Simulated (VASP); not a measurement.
# MgF2 (Sellaite): NMR shieldings, part 4 of 5

Wanted: the shieldings and field gradients at the nuclei of MgF2 (Sellaite). The cell is of the rutile type, one of the forms listed for this formula. The start is a cell from a database of measured crystal structures.

VASP 6.6.1, plane waves and PAW; the level of theory is named at each step.

So far. Step 2 (Ground state): The cell has a gap of 7.09 eV on this mesh and a pressure of +3.7 GPa, which holds the misfit of the given cell and coordinates with this functional, and any error of cutoff, mesh and data sets.

## Step 4: Another functional

This step: chemical shifts by linear response (GIPAW), LDA; plane waves and PAW (Mg, F) (VASP 6.6.1).

The functional is changed, to see how much the shieldings depend on it.

Contents of INCAR:

```
SYSTEM = MgF2
PREC = Accurate
ENCUT = 560
EDIFF = 1E-09
NELM = 100
ISMEAR = 0
SIGMA = 0.01
LREAL = .FALSE.
ALGO = Normal
GGA = CA
NBANDS = 22
LWAVE = .FALSE.
LCHARG = .FALSE.
KPAR = 2
LCHIMAG = .TRUE.
LEFG = .TRUE.
DQ = 0.001
ICHIBARE = 1
LNMR_SYM_RED = .TRUE.
```

Contents of POSCAR:

```
MgF2
1.0
    4.6250000000      0.0000000000      0.0000000000
    0.0000000000      4.6250000000      0.0000000000
    0.0000000000      0.0000000000      3.0520000000
Mg F
2 4
Direct
    0.5000000000      0.5000000000      0.5000000000
    0.0000000000      0.0000000000      0.0000000000
    0.8030000000      0.1970000000      0.5000000000
    0.6970000000      0.6970000000      0.0000000000
    0.1970000000      0.8030000000      0.5000000000
    0.3030000000      0.3030000000      0.0000000000
```

Contents of KPOINTS:

```
Automatic mesh
0
Gamma
4 4 8
0 0 0
```

Potentials, in the order of the species: Mg and F (PBE family, release 64).

On the command line:

```console
$ mpirun -np 2 vasp_std
```

Log:

```text
[banner, memory and clock lines left out]
running    2 mpi-ranks, on    1 nodes
 distrk:  each k-point on    1 cores,    2 groups
 distr:  one band on    1 cores,    1 groups

 POSCAR found type information on POSCAR MgF
 POSCAR found :  2 types and       6 ions
|                                                                             |
|               ----> ADVICE to this user running VASP <----                  |
|                                                                             |
|     You enforced a specific xc type in the INCAR file but a different       |
|     [... a line on the potential file left out ...]
|     I HOPE YOU KNOW WHAT YOU ARE DOING!                                     |
|                                                                             |

 LDA part: xc-table for (Slater(with rela. corr.)+CA(PZ))
 , standard interpolation
 POSCAR, INCAR and KPOINTS ok, starting setup
 FFT: planning ... GRIDC
 FFT: planning ... GRID_SOFT
 FFT: planning ... GRID
 WAVECAR not read
 entering main loop
       N       E                     dE             d eps       ncg     rms          rms(c)
DAV:   1     0.184048887979E+03    0.18405E+03   -0.19209E+04  1400   0.147E+03
DAV:   2    -0.274816755507E+02   -0.21153E+03   -0.20495E+03  1678   0.316E+02
DAV:   3    -0.369025939840E+02   -0.94209E+01   -0.93794E+01  1614   0.661E+01
DAV:   4    -0.369657321223E+02   -0.63138E-01   -0.63130E-01  1500   0.611E+00
DAV:   5    -0.369660745121E+02   -0.34239E-03   -0.34238E-03  1602   0.454E-01    0.857E+00
DAV:   6    -0.348991429148E+02    0.20669E+01   -0.74355E+00  1536   0.201E+01    0.291E+00
DAV:   7    -0.348517990883E+02    0.47344E-01   -0.78545E-02  1386   0.202E+00    0.177E+00
DAV:   8    -0.348269838155E+02    0.24815E-01   -0.33264E-02  1596   0.207E+00    0.167E-01
DAV:   9    -0.348269209718E+02    0.62844E-04   -0.19215E-03  1554   0.335E-01    0.668E-02
DAV:  10    -0.348269422586E+02   -0.21287E-04   -0.16100E-04  1530   0.107E-01    0.421E-03
DAV:  11    -0.348269422120E+02    0.46603E-07   -0.34509E-06  1536   0.147E-02    0.198E-03
DAV:  12    -0.348269422369E+02   -0.24871E-07   -0.68792E-08  1554   0.205E-03    0.112E-03
DAV:  13    -0.348269422253E+02    0.11582E-07   -0.82487E-08  1602   0.241E-03    0.205E-04
DAV:  14    -0.348269422252E+02    0.50022E-10   -0.78067E-09  1506   0.743E-04
ion   1
     0.0000000    -0.2905304     0.0000000     0.3395347     0.0000000    -0.0000000
     0.0000337    -0.2905304     0.0000000     0.3395347     0.0000000    -0.0000000
     0.0000464    -0.2905304     0.0000000     0.3395347     0.0000000    -0.0000000
     0.0000638    -0.2905304     0.0000000     0.3395347     0.0000000    -0.0000000
     0.0000879    -0.2905304     0.0000000     0.3395347     0.0000000    -0.0000000

     0.0000000    -3.7265346     0.0000000     4.1663336     0.0000000    -0.0000000
     0.0000337    -3.7265308     0.0000000     4.1663293     0.0000000    -0.0000000
     0.0000464    -3.7265283     0.0000000     4.1663266     0.0000000    -0.0000000
     0.0000638    -3.7265243     0.0000000     4.1663220     0.0000000    -0.0000000
     0.0000879    -3.7265175     0.0000000     4.1663144     0.0000000    -0.0000000

ion   2
     0.0000000     0.2905304     0.0000000     0.3395347     0.0000000     0.0000000
     0.0000337     0.2905304     0.0000000     0.3395347     0.0000000     0.0000000
     0.0000464     0.2905304     0.0000000     0.3395347     0.0000000     0.0000000
     0.0000638     0.2905304     0.0000000     0.3395347     0.0000000     0.0000000
     0.0000879     0.2905304     0.0000000     0.3395347     0.0000000     0.0000000

     0.0000000     3.7265346     0.0000000     4.1663336     0.0000000     0.0000000
     0.0000337     3.7265308     0.0000000     4.1663293     0.0000000     0.0000000
     0.0000464     3.7265283     0.0000000     4.1663266     0.0000000     0.0000000
     0.0000638     3.7265243     0.0000000     4.1663220     0.0000000     0.0000000
     0.0000879     3.7265175     0.0000000     4.1663144     0.0000000     0.0000000

ion   3
     0.0000000     7.5557536     0.0000000    -3.0039605    -0.0000000     0.0000000
     0.0000310     7.5557535     0.0000000    -3.0039605    -0.0000000     0.0000000
     0.0000427     7.5557535     0.0000000    -3.0039605    -0.0000000     0.0000000
     0.0000588     7.5557533     0.0000000    -3.0039604    -0.0000000     0.0000000
     0.0000810     7.5557531     0.0000000    -3.0039603    -0.0000000     0.0000000

     0.0000000    34.6357835     0.0000000   -12.6692761    -0.0000000     0.0000000
     0.0000310    34.6357695     0.0000000   -12.6692711    -0.0000000     0.0000000
     0.0000427    34.6357603     0.0000000   -12.6692678    -0.0000000     0.0000000
     0.0000588    34.6357446     0.0000000   -12.6692622    -0.0000000     0.0000000
     0.0000810    34.6357184     0.0000000   -12.6692529    -0.0000000     0.0000000

ion   4
     0.0000000    -7.5557536    -0.0000000    -3.0039605     0.0000000     0.0000000
     0.0000310    -7.5557535    -0.0000000    -3.0039605     0.0000000     0.0000000
     0.0000427    -7.5557535    -0.0000000    -3.0039605     0.0000000     0.0000000
     0.0000588    -7.5557533    -0.0000000    -3.0039604     0.0000000     0.0000000
     0.0000810    -7.5557531    -0.0000000    -3.0039603     0.0000000     0.0000000

     0.0000000   -34.6357835    -0.0000000   -12.6692761     0.0000000     0.0000000
     0.0000310   -34.6357695    -0.0000000   -12.6692711     0.0000000     0.0000000
     0.0000427   -34.6357603    -0.0000000   -12.6692678     0.0000000     0.0000000
     0.0000588   -34.6357446    -0.0000000   -12.6692622     0.0000000     0.0000000
     0.0000810   -34.6357184    -0.0000000   -12.6692529     0.0000000     0.0000000

ion   5
     0.0000000     7.5557536     0.0000000    -3.0039605    -0.0000000     0.0000000
     0.0000310     7.5557535     0.0000000    -3.0039605    -0.0000000     0.0000000
     0.0000427     7.5557535     0.0000000    -3.0039605    -0.0000000     0.0000000
     0.0000588     7.5557533     0.0000000    -3.0039604    -0.0000000     0.0000000
     0.0000810     7.5557531     0.0000000    -3.0039603    -0.0000000     0.0000000

     0.0000000    34.6357835     0.0000000   -12.6692761    -0.0000000     0.0000000
     0.0000310    34.6357695     0.0000000   -12.6692711    -0.0000000     0.0000000
     0.0000427    34.6357603     0.0000000   -12.6692678    -0.0000000     0.0000000
     0.0000588    34.6357446     0.0000000   -12.6692622    -0.0000000     0.0000000
     0.0000810    34.6357184     0.0000000   -12.6692529    -0.0000000     0.0000000

ion   6
[...]
RLQ:   8    -0.209390418916E+01   -0.56119E-09   -0.97504E-10   991   0.987E-05
BDIR= 3  IDIR= 1  IQ= -1
DAV:   1    -0.501575025264E+03   -0.50158E+03   -0.32059E-02  1500   0.118E+00
DAV:   2    -0.501575167378E+03   -0.14211E-03   -0.14211E-03  1506   0.252E-01
DAV:   3    -0.501575167752E+03   -0.37344E-06   -0.37350E-06  1560   0.132E-02
DAV:   4    -0.501575167755E+03   -0.29381E-08   -0.29234E-08  1572   0.115E-03
DAV:   5    -0.501575167755E+03   -0.11215E-09   -0.31226E-10  1076   0.112E-04
       N       E                     dE             d eps       ncg     rms
RMM:   1    -0.999744108842E+02   -0.99974E+02   -0.95078E+01  2207   0.588E+01
RMM:   2    -0.101401359312E+03   -0.14269E+01   -0.33140E+00  2415   0.658E+00
RMM:   3    -0.101503083947E+03   -0.10172E+00   -0.59307E-02  2440   0.941E-01
RMM:   4    -0.101505108249E+03   -0.20243E-02   -0.48885E-03  2460   0.190E-01
RMM:   5    -0.101505301238E+03   -0.19299E-03   -0.14295E-04  2474   0.378E-02
RMM:   6    -0.101505307085E+03   -0.58469E-05   -0.14484E-05  2180   0.887E-03
RMM:   7    -0.101505307779E+03   -0.69435E-06   -0.57403E-07  1922   0.196E-03
RMM:   8    -0.101505307807E+03   -0.27518E-07   -0.65782E-08  1670   0.502E-04
RMM:   9    -0.101505307811E+03   -0.38299E-08   -0.38759E-09  1332   0.142E-04
RMM:  10    -0.101505307811E+03   -0.21848E-09   -0.62780E-10  1123   0.694E-05
BDIR= 3  IDIR= 1  IQ=  0
DAV:   1    -0.501575351664E+03   -0.50158E+03   -0.17654E-09   962   0.336E-04
DAV:   2    -0.501575351664E+03    0.86573E-10   -0.75868E-11   888   0.653E-05
       N       E                     dE             d eps       ncg     rms
RMM:   1    -0.999723506221E+02   -0.99972E+02   -0.95048E+01  2208   0.588E+01
RMM:   2    -0.101397965728E+03   -0.14256E+01   -0.33085E+00  2414   0.658E+00
RMM:   3    -0.101499194586E+03   -0.10123E+00   -0.58956E-02  2438   0.940E-01
RMM:   4    -0.101501198020E+03   -0.20034E-02   -0.48351E-03  2443   0.189E-01
RMM:   5    -0.101501388114E+03   -0.19009E-03   -0.14061E-04  2454   0.377E-02
RMM:   6    -0.101501393827E+03   -0.57129E-05   -0.14164E-05  2139   0.882E-03
RMM:   7    -0.101501394503E+03   -0.67547E-06   -0.55455E-07  1862   0.194E-03
RMM:   8    -0.101501394529E+03   -0.26375E-07   -0.63203E-08  1609   0.497E-04
RMM:   9    -0.101501394533E+03   -0.36602E-08   -0.36678E-09  1239   0.140E-04
RMM:  10    -0.101501394533E+03   -0.20520E-09   -0.59038E-10  1016   0.693E-05
BDIR= 3  IDIR= 1  IQ=  1
DAV:   1    -0.501575401061E+03   -0.50158E+03   -0.32064E-02  1512   0.118E+00
DAV:   2    -0.501575543284E+03   -0.14222E-03   -0.14222E-03  1506   0.252E-01
DAV:   3    -0.501575543660E+03   -0.37622E-06   -0.37622E-06  1566   0.132E-02
DAV:   4    -0.501575543663E+03   -0.30340E-08   -0.29458E-08  1566   0.115E-03
DAV:   5    -0.501575543663E+03   -0.89244E-11   -0.30983E-10  1082   0.112E-04
       N       E                     dE             d eps       ncg     rms
RMM:   1    -0.999695315658E+02   -0.99970E+02   -0.95021E+01  2208   0.588E+01
RMM:   2    -0.101393967720E+03   -0.14244E+01   -0.33033E+00  2414   0.658E+00
RMM:   3    -0.101494729535E+03   -0.10076E+00   -0.58643E-02  2439   0.940E-01
RMM:   4    -0.101496714378E+03   -0.19848E-02   -0.47854E-03  2461   0.189E-01
RMM:   5    -0.101496901833E+03   -0.18745E-03   -0.13848E-04  2475   0.376E-02
RMM:   6    -0.101496907427E+03   -0.55933E-05   -0.13882E-05  2180   0.878E-03
RMM:   7    -0.101496908086E+03   -0.65889E-06   -0.53651E-07  1922   0.193E-03
RMM:   8    -0.101496908111E+03   -0.25318E-07   -0.60951E-08  1670   0.493E-04
RMM:   9    -0.101496908114E+03   -0.35113E-08   -0.34689E-09  1330   0.139E-04
RMM:  10    -0.101496908115E+03   -0.19244E-09   -0.55547E-10  1121   0.688E-05
BDIR= 3  IDIR= 2  IQ= -1
DAV:   1    -0.501576162545E+03   -0.50158E+03   -0.31588E-02  1500   0.118E+00
DAV:   2    -0.501576299809E+03   -0.13726E-03   -0.13726E-03  1524   0.245E-01
DAV:   3    -0.501576300146E+03   -0.33654E-06   -0.33647E-06  1548   0.127E-02
DAV:   4    -0.501576300148E+03   -0.24897E-08   -0.25804E-08  1590   0.108E-03
DAV:   5    -0.501576300148E+03   -0.55024E-10   -0.28290E-10  1066   0.107E-04
       N       E                     dE             d eps       ncg     rms
RMM:   1    -0.100409640749E+03   -0.10041E+03   -0.97102E+01  2260   0.590E+01
RMM:   2    -0.101577437262E+03   -0.11678E+01   -0.27595E+00  2470   0.620E+00
RMM:   3    -0.101654397742E+03   -0.76960E-01   -0.43543E-02  2485   0.853E-01
RMM:   4    -0.101655855027E+03   -0.14573E-02   -0.35045E-03  2499   0.168E-01
RMM:   5    -0.101655989982E+03   -0.13495E-03   -0.10832E-04  2496   0.344E-02
RMM:   6    -0.101655994679E+03   -0.46971E-05   -0.11084E-05  2183   0.815E-03
RMM:   7    -0.101655995224E+03   -0.54498E-06   -0.54087E-07  1912   0.191E-03
RMM:   8    -0.101655995251E+03   -0.27143E-07   -0.63107E-08  1690   0.504E-04
RMM:   9    -0.101655995254E+03   -0.36764E-08   -0.40994E-09  1358   0.150E-04
RMM:  10    -0.101655995255E+03   -0.23385E-09   -0.65945E-10  1155   0.725E-05
BDIR= 3  IDIR= 2  IQ=  0
DAV:   1    -0.501575351664E+03   -0.50158E+03   -0.17653E-09   962   0.336E-04
DAV:   2    -0.501575351664E+03   -0.37858E-10   -0.79383E-11   888   0.653E-05
       N       E                     dE             d eps       ncg     rms
RMM:   1    -0.100410847179E+03   -0.10041E+03   -0.97115E+01  2262   0.590E+01
RMM:   2    -0.101579259329E+03   -0.11684E+01   -0.27598E+00  2470   0.620E+00
RMM:   3    -0.101656080561E+03   -0.76821E-01   -0.43363E-02  2483   0.853E-01
RMM:   4    -0.101657527174E+03   -0.14466E-02   -0.34848E-03  2481   0.168E-01
RMM:   5    -0.101657660890E+03   -0.13372E-03   -0.10682E-04  2478   0.342E-02
RMM:   6    -0.101657665499E+03   -0.46096E-05   -0.10900E-05  2161   0.810E-03
RMM:   7    -0.101657666033E+03   -0.53353E-06   -0.52600E-07  1876   0.189E-03
RMM:   8    -0.101657666059E+03   -0.26241E-07   -0.61112E-08  1654   0.498E-04
RMM:   9    -0.101657666063E+03   -0.35413E-08   -0.39226E-09  1313   0.148E-04
RMM:  10    -0.101657666063E+03   -0.22226E-09   -0.62586E-10  1116   0.720E-05
BDIR= 3  IDIR= 2  IQ=  1
DAV:   1    -0.501574257873E+03   -0.50157E+03   -0.31592E-02  1512   0.118E+00
DAV:   2    -0.501574395215E+03   -0.13734E-03   -0.13734E-03  1518   0.245E-01
DAV:   3    -0.501574395552E+03   -0.33755E-06   -0.33759E-06  1554   0.127E-02
DAV:   4    -0.501574395555E+03   -0.25866E-08   -0.25895E-08  1584   0.108E-03
DAV:   5    -0.501574395555E+03    0.73555E-10   -0.27759E-10  1078   0.107E-04
       N       E                     dE             d eps       ncg     rms
RMM:   1    -0.100411516453E+03   -0.10041E+03   -0.97125E+01  2261   0.590E+01
RMM:   2    -0.101580460303E+03   -0.11689E+01   -0.27599E+00  2470   0.620E+00
RMM:   3    -0.101657135059E+03   -0.76675E-01   -0.43182E-02  2485   0.852E-01
RMM:   4    -0.101658571073E+03   -0.14360E-02   -0.34650E-03  2499   0.168E-01
RMM:   5    -0.101658703562E+03   -0.13249E-03   -0.10541E-04  2496   0.341E-02
RMM:   6    -0.101658708091E+03   -0.45288E-05   -0.10729E-05  2185   0.806E-03
RMM:   7    -0.101658708613E+03   -0.52267E-06   -0.51236E-07  1909   0.188E-03
RMM:   8    -0.101658708639E+03   -0.25426E-07   -0.59258E-08  1686   0.495E-04
RMM:   9    -0.101658708642E+03   -0.34165E-08   -0.37651E-09  1356   0.147E-04
RMM:  10    -0.101658708642E+03   -0.21160E-09   -0.59255E-10  1157   0.719E-05
       N       E                     dE             d eps       ncg     rms
RLQ:   1    -0.198993749932E+01   -0.19899E+01   -0.22454E+00  1776   0.599E+00
RLQ:   2    -0.205143492334E+01   -0.61497E-01   -0.10377E-01  2266   0.105E+00
RLQ:   3    -0.205324166409E+01   -0.18067E-02   -0.27144E-03  2233   0.143E-01
RLQ:   4    -0.205331956577E+01   -0.77902E-04   -0.11626E-04  2099   0.285E-02
RLQ:   5    -0.205332356284E+01   -0.39971E-05   -0.70135E-06  1766   0.588E-03
RLQ:   6    -0.205332385662E+01   -0.29377E-06   -0.48510E-07  1620   0.140E-03
RLQ:   7    -0.205332387702E+01   -0.20402E-07   -0.36689E-08  1274   0.337E-04
RLQ:   8    -0.205332387887E+01   -0.18482E-08   -0.29968E-09   945   0.110E-04
RLQ:   9    -0.205332387899E+01   -0.12397E-09   -0.24547E-10   724   0.605E-05
```

Wall time 10 min (2 MPI ranks of AMD EPYC 7R43, shared host); peak memory 0.66 GiB.

(Part 4 of 5 ends here.)

[Lines on the potential files, build, host, timing and source positions are cut from VASP's logs without a mark.]

[Logs are printed without paths, hosts, clocks, repeated set-up lines and the standing remarks that a program may print on its own settings, such as how far it seeks lower states.]

[Hosts, paths, dates, database ids (printed as entryN), source tags and the programs' standing remarks are cut or masked in the printed files.]
